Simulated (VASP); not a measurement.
# GdZn (Pm-3m) in VASP: single point with LDA

Aim: the single point of GdZn with LDA.

All numbers are computed with VASP 6.6.1; they aren't measurements. Logs are shortened: lines on timing, memory, paths and dates and some standing lists are left out, and cuts for length are marked.

## Step 1: The cell of the first run

It takes space group Pm-3m (No. 221, cubic). The conventional cell has a = 3.359 Å, b = 3.359 Å, c = 3.359 Å, α = 90.00°, β = 90.00°, γ = 90.00°. Within 3.8 Å of Gd (site symmetry m-3m) lie 8 Zn at 2.91 Å and 6 Gd at 3.36 Å. Within 3.8 Å of Zn (site symmetry m-3m) lie 8 Gd at 2.91 Å and 6 Zn at 3.36 Å.

## Step 2: Single point, LDA (18.94 Å³/atom)

INCAR reads:

```
ALGO = All
EDIFF = 1E-6
ENCUT = 690
GGA = CA
GGA_COMPAT = False
ISEARCH = 1
ISIF = 2
ISMEAR = -1
KPAR = 4
LASPH = True
LCHARG = False
LMAXMIX = 6
LREAL = False
LWAVE = False
NBANDS = 22
NELM = 300
PREC = Accurate
SIGMA = 0.05
```

KPOINTS reads:

```
k-points
0
Gamma
  11 11 11
```

POSCAR reads:

```
GdZn
1.0
    3.3586536800      0.0000000000      0.0000000000
    0.0000000000      3.3586536800      0.0000000000
    0.0000000000      0.0000000000      3.3586536800
Gd Zn
1 1
Direct
    0.0000000000      0.0000000000      0.0000000000
    0.5000000000      0.5000000000      0.5000000000
```

Potentials or basis: VASP PAW PBE potentials, release 64 (Gd, Zn).

On the command line:

```sh
$ cat potpaw_PBE.64/Gd/POTCAR potpaw_PBE.64/Zn/POTCAR > POTCAR
$ mpirun -np 4 vasp_std > vasp.out
```

OUTCAR:

```text
EDIFF = 1E-6
   ENCUT = 690
   GGA = CA
   ISIF = 2
   ISMEAR = -1
   LASPH = True
   LREAL = False
   NELM = 300
   PREC = Accurate

 ion  position               nearest neighbor table
   1  0.000  0.000  0.000-   2 2.91   2 2.91   2 2.91   2 2.91   2 2.91   2 2.91   2 2.91   2 2.91

   2  0.500  0.500  0.500-   1 2.91   1 2.91   1 2.91   1 2.91   1 2.91   1 2.91   1 2.91   1 2.91

  LATTYP: Found a simple cubic cell.
 ALAT       =     3.3586536800

  Lattice vectors:

 A1 = (   3.3586536800,   0.0000000000,   0.0000000000)
 A2 = (   0.0000000000,   3.3586536800,   0.0000000000)
 A3 = (   0.0000000000,   0.0000000000,   3.3586536800)

Analysis of symmetry for initial positions (statically):
=====================================================================
 Subroutine PRICEL returns:
 Original cell was already a primitive cell.

 Routine SETGRP: Setting up the symmetry group for a
 simple cubic supercell.

 Subroutine GETGRP returns: Found 48 space group operations
 (whereof 48 operations were pure point group operations)
 out of a pool of 48 trial point group operations.

The static configuration has the point symmetry O_h .

Analysis of symmetry for dynamics (positions and initial velocities):
=====================================================================
 Subroutine PRICEL returns:
 Original cell was already a primitive cell.

 Routine SETGRP: Setting up the symmetry group for a
 simple cubic supercell.

 Subroutine GETGRP returns: Found 48 space group operations
 (whereof 48 operations were pure point group operations)
 out of a pool of 48 trial point group operations.

The dynamic configuration has the point symmetry O_h .

 Subroutine INISYM returns: Found 48 space group operations
 (whereof 48 operations are pure point group operations),
 and found     1 'primitive' translations

----------------------------------------------------------------------------------------

                                     Primitive cell

  volume of cell :      37.8875

  direct lattice vectors                    reciprocal lattice vectors
     3.358653680  0.000000000  0.000000000     0.297738349  0.000000000  0.000000000
     0.000000000  3.358653680  0.000000000     0.000000000  0.297738349  0.000000000
     0.000000000  0.000000000  3.358653680     0.000000000  0.000000000  0.297738349

  length of vectors
     3.358653680  3.358653680  3.358653680     0.297738349  0.297738349  0.297738349

  position of ions in fractional coordinates (direct lattice)
     0.000000000  0.000000000  0.000000000
     0.500000000  0.500000000  0.500000000

  ion indices of the primitive-cell ions
   primitive index   ion index
                 1           1
                 2           2

----------------------------------------------------------------------------------------

 KPOINTS: k-points

Automatic generation of k-mesh.
 Grid dimensions read from file:
 generate k-points for:   11   11   11

 Generating k-lattice:

  Cartesian coordinates                     Fractional coordinates (reciprocal lattice)
     0.027067123  0.000000000  0.000000000     0.090909091  0.000000000  0.000000000
     0.000000000  0.027067123  0.000000000     0.000000000  0.090909091  0.000000000
     0.000000000  0.000000000  0.027067123     0.000000000  0.000000000  0.090909091

  Length of vectors
     0.027067123  0.027067123  0.027067123

  Shift w.r.t. Gamma in fractional coordinates (k-lattice)
     0.000000000  0.000000000  0.000000000

 Subroutine IBZKPT returns following result:
 ===========================================

 Found     56 irreducible k-points:

 Following reciprocal coordinates:
            Coordinates               Weight
  0.000000  0.000000  0.000000      1.000000
  0.090909  0.000000  0.000000      6.000000
  0.181818  0.000000  0.000000      6.000000
  0.272727  0.000000  0.000000      6.000000
  0.363636  0.000000  0.000000      6.000000
  0.454545  0.000000  0.000000      6.000000
[... 16 lines left out ...]
  0.181818  0.090909  0.090909     24.000000
  0.272727  0.090909  0.090909     24.000000
 [... further k-points ...]
   k-points           NKPTS =     56   k-points in BZ     NKDIM =     56   number of bands    NBANDS=     22
   number of dos      NEDOS =    301   number of ions     NIONS =      2
   total plane-waves  NPLWV =  27000
   dimension x,y,z NGX =    30 NGY =   30 NGZ =   30
   dimension x,y,z NGXF=    60 NGYF=   60 NGZF=   60
   ions per type =               1   1
   NGX,Y,Z   is equivalent  to a cutoff of  14.85, 14.85, 14.85 a.u.
   NGXF,Y,Z  is equivalent  to a cutoff of  29.70, 29.70, 29.70 a.u.
 SYSTEM =  unknown system
   PREC   = accura    normal or accurate (medium, high low for compatibility)
   ISTART =      0    job   : 0-new  1-cont  2-samecut
   ICHARG =      2    charge: 1-file 2-atom 10-const
   ISPIN  =      1    spin polarized calculation?
   LNONCOLLINEAR =      F non collinear calculations
   LSORBIT =      F    spin-orbit coupling
   LASPH  =      T    aspherical Exc in radial PAW
   ENCUT  =  690.0 eV  50.71 Ry    7.12 a.u.   7.19  7.19  7.19*2*pi/ulx,y,z
   NELM   =    300;   NELMIN=  2; NELMDL= -5     # of ELM steps
   EDIFF  = 0.1E-05   stopping-criterion for ELM
   LREAL  =      F    real-space projection
   EDIFFG = 0.1E-04   stopping-criterion for IOM
   NSW    =      0    number of steps for IOM
   IBRION =     -1    ionic relax: 0-MD 1-quasi-New 2-CG
   NFREE  =      0    steps in history (QN), initial steepest desc. (CG)
   ISIF   =      2    stress and relaxation
   ISYM   =      2    0-nonsym 1-usesym 2-fastsym
   POTIM  = 0.5000    time-step for ionic-motion
   TEBEG  =    0.0;   TEEND  =   0.0 temperature during run
   PSTRESS=    0.0 pullay stress
   NELECT =      30.0000    total number of electrons
   NUPDOWN=      -1.0000    fix difference up-down
   EMIN   =  10.00;   EMAX   =-10.00  energy-range for DOS
   EFERMI =   0.00;   METHOD = LEGACY
   ISMEAR =    -1;   SIGMA  =   0.05  broadening in eV -4-tet -1-fermi 0-gaus
   EFERMI_NEDOS =   21; number of points for ismear=-14 and -15
   IALGO  =     58    algorithm
   IMIX   =      4    mixing-type and parameters
     AMIX     =   0.40;   BMIX     =  1.00
     AMIX_MAG =   1.60;   BMIX_MAG =  1.00
  volume/ion in A,a.u.               =      18.94       127.84
  Fermi-wavevector in a.u.,A,eV,Ry     =   1.514549  2.862083 31.209846  2.293859
  Thomas-Fermi vector in A             =   2.624192
   LORBIT       =      0    0 simple, 1 ext, 2 COOP (PROOUT), +10 PAW based schemes
   GGA     = CA    functional components
   LHFCALC =     F    Hartree Fock is set to
   AEXX    =    0.0000 exact exchange contribution
   IVDW    =     0    specifies the selected vdW correction
   LEPSILON=     F    determine dielectric tensor
   LRPA    =     F    only Hartree local field effects (RPA)
 non-spin polarized calculation
  energy-cutoff  :      690.00
  volume of cell :       37.89
 maximum number of plane-waves:      1580
 NGX is ok and might be reduce to    30
   NGX = 15   NGY = 15   NGZ = 15

 number of electron      29.9999996 magnetization

 Free energy of the ion-electron system (eV)
  ---------------------------------------------------
  ext. energy  EPLUGINS =         0.00000000
  ---------------------------------------------------
  free energy    TOTEN  =        -7.62174753 eV

  energy without entropy =       -7.33825339  energy(sigma->0) =       -7.48000046

 E-fermi :   3.6142     XC(G=0): -12.0077

 val. band max:        3.6131656724   @ k =   0.2727   0.0909   0.0909
 cond. band min:       3.6167831027   @ k =   0.2727   0.2727   0.1818
 fundamental gap:      0.0036174302
 Fermi energy:         3.6142486235

 k-point     1 :       0.0000    0.0000    0.0000
  band No.  band energies     occupation
      1     -38.2063      2.00000
      2     -16.0351      2.00000
      3     -16.0351      2.00000
      4     -16.0351      2.00000
      5      -3.9696      2.00000
      6      -3.9696      2.00000
[... 14 lines left out ...]
     21       9.9903      0.00000
     22      10.0385      0.00000

 k-point     2 :       0.0909    0.0000    0.0000
  band No.  band energies     occupation
      1     -38.2009      2.00000
      2     -16.1225      2.00000
      3     -16.0283      2.00000
      4     -16.0283      2.00000
      5      -3.9615      2.00000
      6      -3.9406      2.00000
[... 14 lines left out ...]
     21       8.7591      0.00000
     22       9.5677      0.00000

 k-point     3 :       0.1818    0.0000    0.0000
  band No.  band energies     occupation
      1     -38.1865      2.00000
      2     -16.3487      2.00000
      3     -16.0100      2.00000
      4     -16.0100      2.00000
      5      -3.9397      2.00000
      6      -3.8644      2.00000
[... 14 lines left out ...]
     21       7.6235      0.00000
     22       9.0609      0.00000

 k-point     4 :       0.2727    0.0000    0.0000
  band No.  band energies     occupation
      1     -38.1675      2.00000
      2     -16.6286      2.00000
      3     -15.9859      2.00000
      4     -15.9859      2.00000
      5      -3.9111      2.00000
      6      -3.7681      2.00000
[... 14 lines left out ...]
     21       6.6789      0.00000
     22       9.3365      0.00000

 k-point     5 :       0.3636    0.0000    0.0000
  band No.  band energies     occupation
      1     -38.1500      2.00000
      2     -16.8719      2.00000
      3     -15.9636      2.00000
      4     -15.9636      2.00000
      5      -3.8847      2.00000
      6      -3.6832      2.00000
[... 14 lines left out ...]
     21       6.2494      0.00000
     22      10.3968      0.00000

 k-point     6 :       0.4545    0.0000    0.0000
  band No.  band energies     occupation
      1     -38.1395      2.00000
      2     -17.0109      2.00000
      3     -15.9502      2.00000
      4     -15.9502      2.00000
      5      -3.8690      2.00000
      6      -3.6574      2.00000
[... 14 lines left out ...]
     21       5.6799      0.00000
     22      10.3268      0.00000

 k-point     7 :       0.0909    0.0909    0.0000
  band No.  band energies     occupation
      1     -38.1956      2.00000
      2     -16.1256      2.00000
      3     -16.1040      2.00000
      4     -16.0214      2.00000
      5      -3.9441      2.00000
      6      -3.9226      2.00000
[... 324 lines left out ...]
      6      -3.8740      2.00000
[... 14 lines left out ...]
     21       7.1927      0.00000
     22       8.0059      0.00000

 k-point    21 :       0.4545    0.4545    0.0000
  band No.  band energies     occupation
      1     -38.0765      2.00000
      2     -16.8243      2.00000
      3     -16.8195      2.00000
      4     -15.8510      2.00000
      5      -3.9183      2.00000
      6      -3.9004      2.00000
[... 14 lines left out ...]
     21       7.6024      0.00000
     22       7.7338      0.00000

 k-point    22 :       0.0909    0.0909    0.0909
  band No.  band energies     occupation
      1     -38.1903      2.00000
      2     -16.1275      2.00000
      3     -16.0969      2.00000
      4     -16.0969      2.00000
      5      -3.9164      2.00000
      6      -3.9164      2.00000
[... 14 lines left out ...]
     21       8.5811      0.00000
     22       8.5815      0.00000

 k-point    23 :       0.1818    0.0909    0.0909
  band No.  band energies     occupation
      1     -38.1760      2.00000
      2     -16.3315      2.00000
      3     -16.0927      2.00000
      4     -16.0777      2.00000
      5      -3.8998      2.00000
      6      -3.8437      2.00000
[... 14 lines left out ...]
     21       7.4021      0.00000
     22       8.8096      0.00000

 k-point    24 :       0.2727    0.0909    0.0909
  band No.  band energies     occupation
      1     -38.1572      2.00000
      2     -16.6057      2.00000
      3     -16.0647      2.00000
      4     -16.0523      2.00000
      5      -3.8779      2.00000
      6      -3.7534      2.00000
[... 14 lines left out ...]
     21       6.4176      0.00000
     22       9.2172      0.00000

 [... further k-points ...]

------------------------ aborting loop because EDIFF is reached ----------------------------------------

  FORCE on cell =-STRESS in cart. coord.  units (eV):
  Direction    XX          YY          ZZ          XY          YZ          ZX
  --------------------------------------------------------------------------------------
  -------------------------------------------------------------------------------------
  Total        1.3853771      1.3853771      1.3853771      0.0000000     -0.0000000     -0.0000000
  in kB       58.5845259     58.5845259     58.5845259      0.0000000     -0.0000000     -0.0000000
  external PRESSURE =      58.5845259 kB  Pullay stress =       0.0000000 kB

 VOLUME and BASIS-vectors are now :
 -----------------------------------------------------------------------------
  energy-cutoff  :      690.00
  volume of cell :       37.89
      direct lattice vectors                 reciprocal lattice vectors
     3.358653680  0.000000000  0.000000000     0.297738349  0.000000000  0.000000000
     0.000000000  3.358653680  0.000000000     0.000000000  0.297738349  0.000000000
     0.000000000  0.000000000  3.358653680     0.000000000  0.000000000  0.297738349

 POSITION                                       TOTAL-FORCE (eV/Angst)
 -----------------------------------------------------------------------------------
      0.00000      0.00000      0.00000         0.000000      0.000000      0.000000
      1.67933      1.67933      1.67933         0.000000      0.000000      0.000000
 -----------------------------------------------------------------------------------
    total drift:                                0.000000      0.000000      0.000000

  FREE ENERGIE OF THE ION-ELECTRON SYSTEM (eV)
  ---------------------------------------------------
  free  energy   TOTEN  =        -7.6217475253 eV

  energy  without entropy=       -7.3382602832  energy(sigma->0) =       -7.48000390
```

Wall time 42 s (4 MPI ranks of Intel Xeon 6975P-C (Granite Rapids), shared host); peak memory 0.26 GiB.

Results:

| Item | Value |
| --- | --- |
| Free energy | -7.6217 eV |
| Pressure | 5.9 GPa |
| Band gap on the k mesh | zero (bands 15 and 16 overlap by 0.06 eV) |

Levels at points of the mesh, in eV from the Fermi level:
| k point | band 12 | band 13 | band 14 | band 15 | band 16 | band 17 | band 18 | band 19 |
| --- | --- | --- | --- | --- | --- | --- | --- | --- |
| (0.00, 0.00, 0.00) | -0.09 | -0.09 | -0.06 | -0.06 | -0.06 | 0.07 | 0.16 | 0.16 |

Caveat: the cell stands under pressure; the PAW data sets were made with another functional, which shifts forces and pressure a little; spin-orbit coupling is left out, which moves the levels of the heavy elements; semilocal functionals describe open f shells poorly, which spoils levels, moments and volumes. Spin polarisation is off, so any magnetic state and its effect on volume and gap are missing.
